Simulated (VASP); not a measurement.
# Bi: convergence, self-consistent run

Bi, P2/m (no. 10), 2 atoms in the cell. LDA; PAW potentials Bi_d (LDA set). VASP 6.6.1. The cell is changed on purpose: last atom moved by 0.05 Å along z, cell strained by +1.5% along z.

Wanted: energy within 2 meV/atom; forces within 0.01 eV/Å; stress within 0.2 GPa.

What the run is for: all; Accuracy asked: standard.

POSCAR:
```
Bi
1.0
    3.2383762460      0.0000000000      0.0000000000
    0.0000000000      3.2216433200      0.0000000000
   -0.0804548793      0.0000000000      6.5405471200
Bi
2
Direct
    0.5442472500      0.0000000000      0.7495778900
    0.4559455200      0.0000000000      0.2581814000
```

The series start from Plane-wave cutoff (eV): 320; Smearing width (eV): 0.1; k-point mesh: 11 × 11 × 6; Precision mode (PREC): Accurate; Electronic threshold (eV): 1e-6; Bands in all (NBANDS): 25; Electronic algorithm: ALGO=Normal; Use of symmetry (ISYM): defaults; Support grid and gradient cutoff: ADDGRID=False GGA_COMPAT=False. Each series keeps the choices made before it, and each single choice may use up half of a tolerance.

## Plane-wave cutoff (eV)

| Plane-wave cutoff (eV) | Energy less reference (meV/atom) | Forces, largest deviation (eV/Å) | Stress, largest deviation (GPa) | SCF iterations | Time (s) |
|---|---|---|---|---|---|
| 200 | 180.3 | 0.020 | 24.65 | 10 | 5.1 |
| 240 | 3.1 | 0.001 | 1.34 | 10 | 5.9 |
| 280 | 0.4 | 0.001 | 0.21 | 10 | 11 |
| 320 | 1.5 | 0.001 | 0.68 | 10 | 15 |
| 370 | 1.4 | 0.001 | 0.36 | 10 | 15 |
| 430 | -0.2 | 0.000 | 0.00 | 10 | 17 |
| 510 | 0.1 | 0.000 | 0.06 | 10 | 19 |
| 640 (reference) | 0.0 | 0.000 | 0.00 | 10 | 33 |

Chosen: 430, the loosest value from which every tighter one stays within half of the tolerance.

## Smearing width (eV)

| Smearing width (eV) | Energy less reference (meV/atom) | Forces, largest deviation (eV/Å) | Stress, largest deviation (GPa) | SCF iterations | Time (s) |
|---|---|---|---|---|---|
| 0.4 | -0.9 | 0.013 | 0.19 | 10 | 17 |
| 0.3 | -0.5 | 0.016 | 0.14 | 10 | 17 |
| 0.2 | -0.1 | 0.017 | 0.07 | 10 | 18 |
| 0.15 | 0.1 | 0.015 | 0.04 | 10 | 17 |
| 0.1 | 0.1 | 0.009 | 0.04 | 10 | 17 |
| 0.05 (reference) | 0.0 | 0.000 | 0.00 | 10 | 16 |

Chosen: 0.05; the next looser run is off by more than half of the tolerance, so convergence isn't shown beyond this value.

These runs use the 11 × 11 × 6 mesh.

## k-point mesh

| k-point mesh | Energy less reference (meV/atom) | Forces, largest deviation (eV/Å) | Stress, largest deviation (GPa) | SCF iterations | Time (s) |
|---|---|---|---|---|---|
| 4 × 4 × 2 | 427.3 | 0.371 | 3.73 | 11 | 2.7 |
| 5 × 5 × 3 | 54.1 | 0.142 | 3.14 | 10 | 2.8 |
| 6 × 6 × 3 | -57.9 | 0.072 | 0.67 | 10 | 4.0 |
| 7 × 7 × 4 | -16.9 | 0.033 | 0.72 | 10 | 5.6 |
| 9 × 9 × 5 | -7.1 | 0.019 | 0.43 | 10 | 9.8 |
| 11 × 11 × 6 | 6.8 | 0.010 | 0.57 | 10 | 16 |
| 13 × 14 × 7 | -11.1 | 0.035 | 0.32 | 10 | 29 |
| 16 × 16 × 8 (reference) | 0.0 | 0.000 | 0.00 | 10 | 46 |

Chosen: 16 × 16 × 8; the next looser run is off by more than half of the tolerance, so convergence isn't shown beyond this value.

## Precision mode (PREC)

| Precision mode (PREC) | Energy less reference (meV/atom) | Forces, largest deviation (eV/Å) | Stress, largest deviation (GPa) | SCF iterations | Time (s) |
|---|---|---|---|---|---|
| SingleN | -0.4 | 0.053 | 0.07 | 10 | 26 |
| Normal | 0.0 | 0.001 | 0.01 | 10 | 25 |
| Accurate (reference) | 0.0 | 0.000 | 0.00 | 10 | 46 |

Chosen: Normal.

## Electronic threshold (eV)

| Electronic threshold (eV) | Energy less reference (meV/atom) | Forces, largest deviation (eV/Å) | Stress, largest deviation (GPa) | SCF iterations | Time (s) |
|---|---|---|---|---|---|
| 0.001 | 0.0 | 0.004 | 0.19 | 8 | 21 |
| 0.0001 | 0.0 | 0.000 | 0.13 | 9 | 23 |
| 1e-5 | 0.0 | 0.000 | 0.11 | 9 | 23 |
| 1e-6 | 0.0 | 0.000 | 0.02 | 10 | 25 |
| 1e-7 | 0.0 | 0.000 | 0.00 | 11 | 28 |
| 1e-8 (reference) | 0.0 | 0.000 | 0.00 | 12 | 29 |

Chosen: 1e-6.

## Bands in all (NBANDS)

| Bands in all (NBANDS) | Energy less reference (meV/atom) | Forces, largest deviation (eV/Å) | Stress, largest deviation (GPa) | SCF iterations | Time (s) |
|---|---|---|---|---|---|
| 16 | 57.0 | 0.042 | 0.40 | 16 | 22 |
| 17 | 0.0 | 0.000 | 0.01 | 10 | 17 |
| 19 | 0.0 | 0.000 | 0.00 | 10 | 19 |
| 21 | 0.0 | 0.000 | 0.01 | 10 | 20 |
| 25 | 0.0 | 0.000 | 0.00 | 10 | 25 |
| 35 (reference) | 0.0 | 0.000 | 0.00 | 10 | 34 |

Chosen: 17.

## Electronic algorithm

| Electronic algorithm | Energy less reference (meV/atom) | Forces, largest deviation (eV/Å) | Stress, largest deviation (GPa) | SCF iterations | Time (s) |
|---|---|---|---|---|---|
| ALGO=Normal | 0.0 | 0.000 | 0.00 | 10 | 17 |
| ALGO=Fast | 0.0 | 0.000 | 0.08 | 22 | 27 |
| ALGO=VeryFast | no result | no result | no result | 120 | 88 |
| ALGO=All ISEARCH=1 | 0.0 | 0.000 | 0.03 | 20 | 25 |
| ALGO=All ISEARCH=0 | 0.0 | 0.000 | 0.03 | 20 | 26 |
| ALGO=Damped TIME=0.4 | 0.0 | 0.000 | 0.03 | 66 | 59 |
| ALGO=Damped TIME=0.1 | no result | no result | no result | 120 | 101 |

Chosen: ALGO=Normal; no other choice that stays within half of the tolerance saves 30 % of the time.

## Use of symmetry (ISYM)

| Use of symmetry (ISYM) | Energy less reference (meV/atom) | Forces, largest deviation (eV/Å) | Stress, largest deviation (GPa) | SCF iterations | Time (s) |
|---|---|---|---|---|---|
| defaults | 0.0 | 0.000 | 0.00 | 10 | 17 |
| ISYM=1 | 0.0 | 0.000 | 0.00 | 10 | 16 |
| ISYM=0 | 0.0 | 0.000 | 0.01 | 10 | 28 |
| ISYM=-1 | 0.0 | 0.000 | 0.01 | 10 | 56 |

Chosen: defaults.

## Support grid and gradient cutoff

| Support grid and gradient cutoff | Energy less reference (meV/atom) | Forces, largest deviation (eV/Å) | Stress, largest deviation (GPa) | SCF iterations | Time (s) |
|---|---|---|---|---|---|
| ADDGRID=False GGA_COMPAT=False | 0.0 | 0.000 | 0.00 | 10 | 17 |
| ADDGRID=True GGA_COMPAT=False | 0.0 | 0.001 | 0.01 | 10 | 17 |
| ADDGRID=False GGA_COMPAT=True | 0.0 | 0.000 | 0.00 | 10 | 17 |

Chosen: ADDGRID=False GGA_COMPAT=False.

## All choices together

| Input | Energy less reference (meV/atom) | Forces, largest deviation (eV/Å) | Stress, largest deviation (GPa) | Time (s) |
|---|---|---|---|---|
| the program's defaults (naive) | 423.7 | 0.329 | 1.93 | 1.0 |
| chosen settings | -0.2 | 0.001 | 0.03 | 17 |
| reference settings throughout | 0.0 | 0.000 | 0.00 | 138 |

The chosen settings stay within the tolerance of the reference run, but the reference itself isn't shown to be converged in: Smearing width (eV), k-point mesh.

Values of the reference run: Forces: -0.02303, 0, 0.06613, 0.02303, 0, -0.06613 eV/Å; Stress: -2.07, 0, 0.1057, 0, -1.471, 0, 0.1057, 0, -3.037 GPa.

## The input

INCAR:
```
ADDGRID = F
ALGO = Normal
EDIFF = 1E-6
ENCUT = 430
GGA = CA
GGA_COMPAT = F
ISIF = 2
ISMEAR = 1
KPAR = 4
LASPH = T
LCHARG = F
LREAL = F
LWAVE = F
NBANDS = 17
NELM = 120
PREC = Normal
SIGMA = 0.05
```

KPOINTS:
```
Automatic mesh
0
Gamma
  16 16 8
  0 0 0
```

Commands:
```
cat potpaw_LDA.64/Bi_d/POTCAR > POTCAR
mpirun -np 4 vasp_std > vasp.out
```

The chosen input took VASP 6.6.1 17 s on 4 cores (Intel Xeon 6975P-C (Granite Rapids)), a shared host.

## An input that fails: mixing far too strong

The electronic loop stops at its limit of 88 steps.

Changes against the starting input:
```
- NELM = 120
+ NELM = 88
+ IMIX = 1
+ AMIX = 1.5
+ BMIX = 0.0001
```
